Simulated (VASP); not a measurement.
The system is SrSi3Au.

```
CELL_PARAMETERS angstrom
-2.21381 2.21381 4.95485
2.21381 -2.21381 4.95485
2.21381 2.21381 -4.95485
ATOMIC_POSITIONS crystal
Au 0.63324 0.63324 0.00000
Sr 0.99907 0.99907 0.00000
Si 0.75583 0.25583 0.50000
Si 0.25583 0.75583 0.50000
Si 0.37854 0.37854 0.00000
```

The cell is a database's computed one.

Base run:

| Property | Result |
| --- | --- |
| Program | VASP 6.6.1 |
| Functional | MS2 |
| Potentials or basis | VASP PAW PBE potentials, release 64 (Au, Sr_sv, Si) |
| Cutoff | 520 eV |
| k mesh | 9 × 9 × 9 |
| Occupations | fermi-dirac, width 0.05 eV |
| Spin | no spin polarisation |

Its results: pressure -1.5 GPa; largest force 0.107 eV/Å.

Question: After a change of settings the same cell gave: pressure -0.2 GPa; largest force 0.051 eV/Å. Which change was it?
A. functional from MS2 to SCAN; further incar settings from ALGO = Normal; EDIFF = 1e-07; NBANDS = 24 to ALGO = Normal; EDIFF = 1e-06
B. functional from MS2 to RPBE; further incar settings from ALGO = Normal; EDIFF = 1e-07; NBANDS = 24 to ALGO = Fast; EDIFF = 1e-07
C. functional from MS2 to TPSS
D. functional from MS2 to revTPSS; further incar settings from ALGO = Normal; EDIFF = 1e-07; NBANDS = 24 to ALGO = Normal; EDIFF = 1e-06

Answer: C.

Caveats: the PAW data sets were made with another functional, which shifts forces and pressure a little.

Time and hardware: 9 timed runs behind this (inputs of 5 atoms) took 3.9 to 46 min of wall time each (median 20 min), on one MPI rank of various AMD EPYC and Intel Xeon processors. Among them: PBE single point, 3.9 min; PBE band structure, 4.9 min; RPBE band structure, 15 min; TPSS band structure, 20 min; MS2 band structure, 24 min; SCAN band structure, 25 min. This isn't a like-for-like benchmark. The hosts were shared with other jobs.
